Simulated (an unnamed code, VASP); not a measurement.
**Cross-check of Ga14Ge17O55 (amorphous 29Ga2O3-71GeO2 (mol %)) between VASP and the unnamed code**

Aim: how closely do two programs agree when they are given the same cell, functional and k mesh? The cell is taken from a series of runs on this material, whose earlier steps may have relaxed, scaled, displaced or heated it; both programs get it as it stands.

Main program and level: unnamed code; plane waves, with VASP 6.6.1 beside it; PBE.

### 1. The starting structure

The cell holds 86 atoms: 14 Ga, 17 Ge and 55 O. Its edges and angles: a = 10.944 Å, b = 10.944 Å, c = 10.944 Å, α = 90.0°, β = 90.0°, γ = 90.0°. As first built, before any earlier steps moved the atoms or strained the cell (in the runner's words): 86 atoms (14 Fe, 17 Ge, 55 O) placed at random at 3.74 g/cm^3, melted at 5000 K for 10 ps at fixed volume with the Morse and Coulomb pair potential with partial charges (Pedone, Malavasi, Menziani, Cormack and Segre, J. Phys. Chem. B 110, 11780 (2006)). Quenched from 5000 K to 300 K at 100 K/ps and fixed volume, held 5 ps, then minimised at fixed cell. Then Fe was replaced by Ga and the cell scaled by 1.006 (the potential has no terms for the new elements, so the cell is a start for a DFT relaxation).

### 2. VASP: single point, PBE, pair 1

A single point takes one fixed geometry, so differences don't come from the geometry; what else differs is listed under the comparison.

Lines of VASP's logs that name or quote its potential files are left out.

INCAR

```
SYSTEM = Ga14Ge17O55
PREC = Accurate
ENCUT = 600
EDIFF = 1E-06
NELM = 120
ISMEAR = 0
SIGMA = 0.01
LREAL = Auto
ALGO = Normal
GGA = PE
NBANDS = 440
LORBIT = 11
LWAVE = .FALSE.
LCHARG = .FALSE.
ISIF = 2
LASPH = .TRUE.
GGA_COMPAT = .FALSE.
EFERMI = MIDGAP
NCORE = 2
```

POSCAR

```
Ga14Ge17O55
1.0
   10.9438700000      0.0000000000      0.0000000000
    0.0000000000     10.9438700000      0.0000000000
    0.0000000000      0.0000000000     10.9438700000
Ga Ge O
14 17 55
Direct
    0.0824900000      0.7511100000      0.9776300000
    0.8092700000      0.3933000000      0.0378300000
    0.9255000000      0.9024000000      0.1958100000
    0.2496400000      0.5569300000      0.8436300000
    0.3833600000      0.1270600000      0.0387700000
    0.2031900000      0.9273400000      0.2274500000
    0.5902000000      0.5483700000      0.1240800000
    0.8177000000      0.8949400000      0.8609600000
    0.5223700000      0.7448800000      0.8685100000
    0.3478200000      0.7428800000      0.0700300000
    0.4248900000      0.9343300000      0.3246000000
    0.7925000000      0.6934600000      0.0203300000
    0.6497400000      0.8040400000      0.3612800000
    0.5908600000      0.2510500000      0.9660000000
    0.9336200000      0.5918700000      0.8122400000
    0.1313000000      0.3004800000      0.9881500000
    0.7916900000      0.1821500000      0.2755800000
    0.4931500000      0.2898100000      0.2748500000
    0.3869500000      0.0899900000      0.7544000000
    0.1547500000      0.9985300000      0.9678700000
    0.6110400000      0.9416800000      0.0857300000
    0.8623400000      0.6226200000      0.2772100000
    0.8262100000      0.6663700000      0.5532700000
    0.5735900000      0.8659100000      0.6313400000
    0.8773000000      0.2020500000      0.8174400000
    0.9845700000      0.1543200000      0.5250900000
    0.3356300000      0.6887900000      0.5844400000
    0.4207000000      0.5920400000      0.3011200000
    0.2776200000      0.1569300000      0.4682700000
    0.1444900000      0.5247700000      0.1934700000
    0.0767900000      0.8521800000      0.4913800000
    0.8903000000      0.5088800000      0.9378200000
    0.2138800000      0.7890700000      0.5465100000
    0.0087900000      0.5720200000      0.2603500000
    0.8262700000      0.0559100000      0.8307400000
    0.9581200000      0.7541100000      0.5351800000
    0.8614900000      0.5747000000      0.6767000000
    0.2014800000      0.1568500000      0.0066700000
    0.0229700000      0.9968200000      0.5367600000
    0.3324700000      0.7966800000      0.2512300000
    0.0833700000      0.6320800000      0.8395000000
    0.5284900000      0.8987400000      0.4718900000
    0.7782000000      0.5702400000      0.1533600000
    0.7552100000      0.2791900000      0.8856500000
    0.7422300000      0.8722800000      0.0301300000
    0.2663800000      0.5324100000      0.2907000000
    0.0683600000      0.9945200000      0.1218700000
    0.9338400000      0.2084800000      0.6673400000
    0.2135700000      0.3969800000      0.8966200000
    0.6555300000      0.8387300000      0.7769500000
    0.4480100000      0.1874500000      0.8678900000
    0.3606500000      0.6790400000      0.8985300000
    0.0696900000      0.8628200000      0.3298900000
    0.2810000000      0.0148700000      0.8511500000
    0.9486600000      0.7564800000      0.0895500000
    0.8391600000      0.2873300000      0.1677200000
    0.0381100000      0.9166800000      0.8946600000
    0.5023900000      0.9982200000      0.6983200000
    0.3201900000      0.1438900000      0.6213900000
    0.6347600000      0.2172100000      0.2912000000
    0.8688800000      0.7295600000      0.8603900000
    0.5756700000      0.6737400000      0.2772500000
    0.7038400000      0.7714400000      0.5489600000
    0.1175000000      0.3863600000      0.1192800000
    0.2199800000      0.8605900000      0.0317500000
    0.5819600000      0.9204700000      0.2381100000
    0.6308000000      0.3968600000      0.0508100000
    0.2839800000      0.5730900000      0.6738500000
    0.5064100000      0.4462900000      0.2909000000
    0.3521100000      0.0208600000      0.1691700000
    0.4582100000      0.7564400000      0.6698900000
    0.4095200000      0.6462300000      0.4522500000
    0.9963300000      0.2531600000      0.9144500000
    0.8179200000      0.0363200000      0.2208800000
    0.1267300000      0.2052600000      0.4729000000
    0.1726900000      0.6281200000      0.0748100000
    0.4961900000      0.8559700000      0.0130300000
    0.4251800000      0.5998300000      0.1287600000
    0.8150200000      0.7780400000      0.2891300000
    0.8093700000      0.5845000000      0.4202700000
    0.2758300000      0.0114300000      0.3969200000
    0.8737100000      0.1783400000      0.4136200000
    0.5873600000      0.0878200000      0.0372800000
    0.3897800000      0.2271400000      0.3799400000
    0.4366100000      0.2631400000      0.1285700000
    0.6323300000      0.6453600000      0.9685900000
```

KPOINTS

```
Automatic mesh
0
Gamma
1 1 1
0 0 0
```

PAW data sets: Ga_d, Ge_d and O (PBE family, release 64).

Command:

```sh
mpirun -np 8 vasp_gam
```

Numbers of over 12 decimals in the logs are rounded to 6 here.

Output:

```text
[banner, memory and clock lines left out]
running    8 mpi-ranks, on    1 nodes
[...]
LDA part: xc-table for (Slater+PW92), standard interpolation
 POSCAR, INCAR and KPOINTS ok, starting setup
[...]
entering main loop
       N       E                     dE             d eps       ncg     rms          rms(c)
DAV:   1     0.251530596367E+05    0.25153E+05   -0.27674E+05  1016   0.447E+03
DAV:   2     0.602954975471E+04   -0.19124E+05   -0.18014E+05   880   0.125E+03
DAV:   3     0.452774777319E+03   -0.55768E+04   -0.52506E+04  1080   0.430E+02
DAV:   4    -0.508636899400E+03   -0.96141E+03   -0.93262E+03  1048   0.190E+02
[...]
DAV:  19    -0.517633918648E+03    0.88635E-05   -0.69620E-05  1112   0.300E-02    0.123E-02
DAV:  20    -0.517633915771E+03    0.28767E-05   -0.29885E-05  1288   0.261E-02    0.546E-03
DAV:  21    -0.517633914816E+03    0.95482E-06   -0.76261E-06   976   0.113E-02
   1 F= -.51763391E+03 E0= -.51763391E+03  d E =0.000000E+00
```

Hardware: 8 MPI ranks of AMD EPYC 9R45 (Zen 5), shared host.

Parts of OUTCAR (step 2):

```text
  FREE ENERGIE OF THE ION-ELECTRON SYSTEM (eV)
  ---------------------------------------------------
  free  energy   TOTEN  =      -517.6339148165 eV

  energy  without entropy=     -517.6339148165  energy(sigma->0) =     -517.63391482
```

The run ends at a pressure of -0.97 GPa, with forces up to 2.6 eV/Å.

### 3. The unnamed code: single point, PBE, pair 1

The unnamed code runs on its default PAW (the set named soft_2) files.

The same cell, functional and mesh now go to the unnamed code, which takes its cutoff from its data sets.

input.yaml

```yaml
crystal:
  lattice:
    - [10.94387, 0.0, 0.0]
    - [0.0, 10.94387, 0.0]
    - [0.0, 0.0, 10.94387]
  atoms:
    - { symbol: Ga, position: [0.08249, 0.75111, 0.97763] }
    - { symbol: Ga, position: [0.80927, 0.3933, 0.03783] }
    - { symbol: Ga, position: [0.9255, 0.9024, 0.19581] }
    - { symbol: Ga, position: [0.24964, 0.55693, 0.84363] }
    - { symbol: Ga, position: [0.38336, 0.12706, 0.03877] }
    - { symbol: Ga, position: [0.20319, 0.92734, 0.22745] }
    - { symbol: Ga, position: [0.5902, 0.54837, 0.12408] }
    - { symbol: Ga, position: [0.8177, 0.89494, 0.86096] }
    - { symbol: Ga, position: [0.52237, 0.74488, 0.86851] }
    - { symbol: Ga, position: [0.34782, 0.74288, 0.07003] }
    - { symbol: Ga, position: [0.42489, 0.93433, 0.3246] }
    - { symbol: Ga, position: [0.7925, 0.69346, 0.02033] }
    - { symbol: Ga, position: [0.64974, 0.80404, 0.36128] }
    - { symbol: Ga, position: [0.59086, 0.25105, 0.966] }
    - { symbol: Ge, position: [0.93362, 0.59187, 0.81224] }
    - { symbol: Ge, position: [0.1313, 0.30048, 0.98815] }
    - { symbol: Ge, position: [0.79169, 0.18215, 0.27558] }
    - { symbol: Ge, position: [0.49315, 0.28981, 0.27485] }
    - { symbol: Ge, position: [0.38695, 0.08999, 0.7544] }
    - { symbol: Ge, position: [0.15475, 0.99853, 0.96787] }
    - { symbol: Ge, position: [0.61104, 0.94168, 0.08573] }
    - { symbol: Ge, position: [0.86234, 0.62262, 0.27721] }
    - { symbol: Ge, position: [0.82621, 0.66637, 0.55327] }
    - { symbol: Ge, position: [0.57359, 0.86591, 0.63134] }
    - { symbol: Ge, position: [0.8773, 0.20205, 0.81744] }
    - { symbol: Ge, position: [0.98457, 0.15432, 0.52509] }
    - { symbol: Ge, position: [0.33563, 0.68879, 0.58444] }
    - { symbol: Ge, position: [0.4207, 0.59204, 0.30112] }
    - { symbol: Ge, position: [0.27762, 0.15693, 0.46827] }
    - { symbol: Ge, position: [0.14449, 0.52477, 0.19347] }
    - { symbol: Ge, position: [0.07679, 0.85218, 0.49138] }
    - { symbol: O, position: [0.8903, 0.50888, 0.93782] }
    - { symbol: O, position: [0.21388, 0.78907, 0.54651] }
    - { symbol: O, position: [0.00879, 0.57202, 0.26035] }
    - { symbol: O, position: [0.82627, 0.05591, 0.83074] }
    - { symbol: O, position: [0.95812, 0.75411, 0.53518] }
    - { symbol: O, position: [0.86149, 0.5747, 0.6767] }
    - { symbol: O, position: [0.20148, 0.15685, 0.00667] }
    - { symbol: O, position: [0.02297, 0.99682, 0.53676] }
    - { symbol: O, position: [0.33247, 0.79668, 0.25123] }
    - { symbol: O, position: [0.08337, 0.63208, 0.8395] }
    - { symbol: O, position: [0.52849, 0.89874, 0.47189] }
    - { symbol: O, position: [0.7782, 0.57024, 0.15336] }
    - { symbol: O, position: [0.75521, 0.27919, 0.88565] }
    - { symbol: O, position: [0.74223, 0.87228, 0.03013] }
    - { symbol: O, position: [0.26638, 0.53241, 0.2907] }
    - { symbol: O, position: [0.06836, 0.99452, 0.12187] }
    - { symbol: O, position: [0.93384, 0.20848, 0.66734] }
    - { symbol: O, position: [0.21357, 0.39698, 0.89662] }
    - { symbol: O, position: [0.65553, 0.83873, 0.77695] }
    - { symbol: O, position: [0.44801, 0.18745, 0.86789] }
    - { symbol: O, position: [0.36065, 0.67904, 0.89853] }
    - { symbol: O, position: [0.06969, 0.86282, 0.32989] }
    - { symbol: O, position: [0.281, 0.01487, 0.85115] }
    - { symbol: O, position: [0.94866, 0.75648, 0.08955] }
    - { symbol: O, position: [0.83916, 0.28733, 0.16772] }
    - { symbol: O, position: [0.03811, 0.91668, 0.89466] }
    - { symbol: O, position: [0.50239, 0.99822, 0.69832] }
    - { symbol: O, position: [0.32019, 0.14389, 0.62139] }
    - { symbol: O, position: [0.63476, 0.21721, 0.2912] }
    - { symbol: O, position: [0.86888, 0.72956, 0.86039] }
    - { symbol: O, position: [0.57567, 0.67374, 0.27725] }
    - { symbol: O, position: [0.70384, 0.77144, 0.54896] }
    - { symbol: O, position: [0.1175, 0.38636, 0.11928] }
    - { symbol: O, position: [0.21998, 0.86059, 0.03175] }
    - { symbol: O, position: [0.58196, 0.92047, 0.23811] }
    - { symbol: O, position: [0.6308, 0.39686, 0.05081] }
    - { symbol: O, position: [0.28398, 0.57309, 0.67385] }
    - { symbol: O, position: [0.50641, 0.44629, 0.2909] }
    - { symbol: O, position: [0.35211, 0.02086, 0.16917] }
    - { symbol: O, position: [0.45821, 0.75644, 0.66989] }
    - { symbol: O, position: [0.40952, 0.64623, 0.45225] }
    - { symbol: O, position: [0.99633, 0.25316, 0.91445] }
    - { symbol: O, position: [0.81792, 0.03632, 0.22088] }
    - { symbol: O, position: [0.12673, 0.20526, 0.4729] }
    - { symbol: O, position: [0.17269, 0.62812, 0.07481] }
    - { symbol: O, position: [0.49619, 0.85597, 0.01303] }
    - { symbol: O, position: [0.42518, 0.59983, 0.12876] }
    - { symbol: O, position: [0.81502, 0.77804, 0.28913] }
    - { symbol: O, position: [0.80937, 0.5845, 0.42027] }
    - { symbol: O, position: [0.27583, 0.01143, 0.39692] }
    - { symbol: O, position: [0.87371, 0.17834, 0.41362] }
    - { symbol: O, position: [0.58736, 0.08782, 0.03728] }
    - { symbol: O, position: [0.38978, 0.22714, 0.37994] }
    - { symbol: O, position: [0.43661, 0.26314, 0.12857] }
    - { symbol: O, position: [0.63233, 0.64536, 0.96859] }
kpoints:
  mp_grid: { grid: [1, 1, 1] }
hamiltonian:
  xc: pbe
scf:
  occupations: { method: fixed }
output:
  forces: true
  stress: true
  populations: true
  dos:
    method: { smearing: { sigma: 0.08 } }
    de: 0.1
    projected: { site_lists: { Ga: [Ga], Ge: [Ge], O: [O] } }
  eigenvalues: true
  write_density: true
  write_potential: true
  volumetric_format: npy
```

Command:

```sh
dft run input.yaml --threads 8 --pin off --max-ram 15872MiB --backend cpu --events-out ev --progress --plain --runs-dir out
```

Output:

```text
Engine: dft, aarch64-unknown-linux-gnu
Pseudopotentials: kind: paw
Pseudopotential: Ga, paw, valence charge 13, recommended cutoff 420 eV (normal), Ga.paw
Pseudopotential: Ge, paw, valence charge 14, recommended cutoff 420 eV (normal), Ge.paw
Pseudopotential: O, paw, valence charge 6, recommended cutoff 420 eV (normal), O.paw
Functional definition: PBE
  parameter kappa = 0.804
  parameter beta = 0.066725
  exchange = pbe_x(kappa = kappa, mu = beta*pi^2/3)
  correlation = pbe_c(beta = beta)
Crystal: 86 atoms, lattice volume = 1310.729 Å³
Basis set: ecut = 420 eV, 25677 PW (Γ), exchange–correlation on 150×150×150 points (8 copies of the dense FFT grid, shifted against one another)
Bands: 461, of which v1, the nominal top of the filled ones, is band 375 counted from 1 (374 counted from 0)
Symmetry: 1 space group operations
Space group: P1 (ITA 1), of the structure as read, at distance tolerance 1.1e-4 Å
k-points: 1
Non-local potential: Ga, projectors of the file, l = 0: 2, l = 1: 2, l = 2: 3, l = 3: 1
Non-local potential: Ge, projectors of the file, l = 0: 2, l = 1: 2, l = 2: 3, l = 3: 1
Non-local potential: O, projectors of the file, l = 0: 2, l = 1: 2, l = 2: 1
PAW form: soft (Blöchl's): semilocal exchange-correlation on the pseudo side does not see the compensation charge
PAW one-centre angular grid: Ga, 590 points (default); XC on 64 Gauss nodes
PAW one-centre angular grid: Ge, 590 points (default); XC on 64 Gauss nodes
PAW one-centre angular grid: O, 110 points (default); XC on 64 Gauss nodes
Initial density: superposition of atomic densities (neutral atoms: chi_scale 0, normalization atom), corrected by the library's trained network
Initial wavefunctions: pseudopotential atomic-orbital guess
Functional: x = pbe(κ = 0.804, μ = 0.219515), c = pbe(β = 0.066725)
SCF iter   1: F=—  HF=-157176.102480 eV  |F-HF|=—  |Δ(HF+E_count)|=         —  Δρ=2.82e-3  dr2=9.63e-2  ethr=1.77e-3  ⟨swp⟩=5.0  Hψ=1547  notcnv=0  defer=84
preconditioner: auto → Resta (q_TF=auto, 2.486 Å⁻¹)  ε∞=3.2  [insulator: Δε(μ)=1.319 eV  Ē_g=19.113 eV  n_scr=340 (ndim 8)  ℏωp=28.1 eV  f_vac=0.267  ε∞_Penn≈3.2  vacuum switching on, ρ_ref=2.6e-2 e/Å³]
SCF iter   2: F=—  HF=-157176.101820 eV  |F-HF|=—  |Δ(HF+E_count)|=   6.60e-4  Δρ=1.56e-3  dr2=1.84e-2  ethr=1.28e-5  ⟨swp⟩=2.0  Hψ=823  notcnv=0  defer=84
SCF iter   3: F=—  HF=-157176.103418 eV  |F-HF|=—  |Δ(HF+E_count)|=   1.60e-3  Δρ=6.67e-4  dr2=4.74e-3  ethr=2.45e-6  ⟨swp⟩=2.0  Hψ=644  notcnv=0  defer=84
SCF iter   4: F=—  HF=-157176.104219 eV  |F-HF|=—  |Δ(HF+E_count)|=   8.01e-4  Δρ=1.94e-4  dr2=3.98e-4  ethr=6.33e-7  ⟨swp⟩=2.0  Hψ=644  notcnv=0  defer=84
SCF iter   5: F=—  HF=-157176.104282 eV  |F-HF|=—  |Δ(HF+E_count)|=   6.31e-5  Δρ=9.61e-5  dr2=1.03e-4  ethr=5.31e-8  ⟨swp⟩=2.0  Hψ=665  notcnv=0  defer=79
SCF iter   6: F=—  HF=-157176.104289 eV  |F-HF|=—  |Δ(HF+E_count)|=   7.09e-6  Δρ=2.49e-5  dr2=6.72e-6  ethr=1.38e-8  ⟨swp⟩=2.0  Hψ=642  notcnv=0  defer=79
SCF iter   7: F=—  HF=-157176.102223 eV  |F-HF|=—  |Δ(HF+E_count)|=   2.07e-3  Δρ=1.25e-5  dr2=1.64e-6  ethr=8.96e-10  ⟨swp⟩=2.0  Hψ=836  notcnv=0  defer=79
SCF iter   8: F=—  HF=-157176.102224 eV  |F-HF|=—  |Δ(HF+E_count)|=   3.03e-7  Δρ=3.96e-6  dr2=1.56e-7  ethr=2.19e-10  ⟨swp⟩=2.0  Hψ=636  notcnv=0  defer=79
SCF iter   9: F=-157176.102224 eV  HF=-157176.102224 eV  |F-HF|=6.14e-9  |Δ(HF+E_count)|=   7.22e-8  Δρ=1.81e-6  dr2=3.53e-8  ethr=1.33e-11  ⟨swp⟩=16.0  Hψ=3611  notcnv=0
SCF 1 converged in 9 iterations: F = -157176.102224 eV  dr2 = 3.53e-8
  greatest PAW one-centre occupation: 0.999 electrons in one spin orbital (limit 2), on the Ge atom at site 27 (counted from 0), in its partial waves of l = 2
[...]
atom  50  O      0.10383657    -0.38353934     0.51141486
  atom  51  O      0.76883092     1.50576254     1.91568223
  atom  52  O      0.29350096     0.04592990     0.45058866
  atom  53  O     -0.03967388     0.13805683    -1.51023029
  atom  54  O      0.17377256    -0.49398796    -0.01845905
  atom  55  O     -0.70285101     0.17559881     0.16693595
  atom  56  O      0.94089070     1.43673767    -1.21446537
  atom  57  O     -0.79317282    -1.16503667    -0.83315942
  atom  58  O      0.77320356     0.26132099    -0.06193251
  atom  59  O     -0.33746000     0.91137021     0.27733604
  atom  60  O     -0.04053696    -0.40632431     0.79034355
  atom  61  O     -1.13897138     2.09330251     0.76452135
  atom  62  O     -0.00129461    -0.53825553     0.35782382
  atom  63  O     -0.84239563     0.45031974    -0.84747528
  atom  64  O     -0.83532323    -1.05686795     1.27195185
  atom  65  O      0.61070168    -1.79002595     0.14814504
  atom  66  O      0.01303952    -0.05205078     2.67916915
  atom  67  O      0.64721119    -0.27659533    -0.54633696
  atom  68  O     -0.62664588    -1.48456156     1.34867536
  atom  69  O      0.93306344     0.97716264     0.10985942
  atom  70  O     -0.38211098    -0.00749837     0.05716879
  atom  71  O      0.36822596    -0.34179486     1.16355727
  atom  72  O      0.71150458    -0.28232606     0.18510558
  atom  73  O     -0.39448712     0.05525170     0.18906518
[...]
atom  79  O     -0.10000685     1.68372975    -0.17057118
  atom  80  O     -0.83404601    -2.19634032     0.71576861
  atom  81  O      0.56055063    -1.30813746    -0.47671074
  atom  82  O     -0.13549661     0.65568369     0.83150271
  atom  83  O     -0.49929019     2.14054963    -0.71210623
  atom  84  O      0.05388882     0.55577362     0.52997242
  atom  85  O     -0.24994591     0.13945134    -1.85590400
  atom  86  O      0.30117189    -0.45985435     0.37200073
  max |Σ_I F_I| component: 1.23e-4 eV/Å
--- Stress (GPa, compression-positive) ---
       -1.528438      -0.261492      -0.013119
       -0.261492       0.786273      -0.170385
       -0.013119      -0.170385      -1.462212
  P = ⅓ Tr σ = -0.7348 GPa (-7.348 kbar)
--- Band table (eV) ---
  k-point 0: bands = [... 371 lower, 3.4377, 3.5614, 3.6314, 3.8233, 5.0471, 6.5573, 6.8600, 7.0324, ... 82 higher]
--- Löwdin populations: 86 sites ---
  site symbol       q [e]
     0     Ga     11.9624
     1     Ga     11.9252
     2     Ga     11.9622
     3     Ga     11.8992
     4     Ga     11.9768
     5     Ga     11.9874
     6     Ga     11.9585
     7     Ga     11.9082
     8     Ga     11.9421
     9     Ga     11.9766
    10     Ga     11.9564
    11     Ga     11.9860
    12     Ga     11.9614
    13     Ga     11.8879
    14     Ge     12.3447
    15     Ge     12.3698
    16     Ge     12.3748
    17     Ge     12.3671
    18     Ge     12.3819
    19     Ge     12.4543
    20     Ge     12.3775
    21     Ge     12.3602
    22     Ge     12.3573
    23     Ge     12.4419
[...]
78      O      6.6781
    79      O      6.7357
    80      O      6.6871
    81      O      6.7614
    82      O      6.7025
    83      O      6.7568
    84      O      6.7162
    85      O      6.6655
  spilling = 0.004365 (of n_electrons = 750.000000)
```

The job ended after 13 s (8 threads of Arm Neoverse V2, shared host; peak memory 2 GiB).

Reading the cycles: dr2 is the Hartree energy of the density residual (eV), the measure of convergence; HF is the Harris–Foulkes estimate of the energy, which meets the free energy F at convergence.

(Part 1 of 2 ends here.)

[Lines on the potential files, build, host, timing and source positions are cut from VASP's logs without a mark.]

[Logs are printed without paths, hosts, clocks, repeated set-up lines and the standing remarks that a program may print on its own settings, such as how far it seeks lower states.]

[Hosts, paths, dates, database ids (printed as entryN), source tags and the programs' standing remarks are cut or masked in the printed files.]

[VASP runs that did not converge can be left out without a line of their own.]
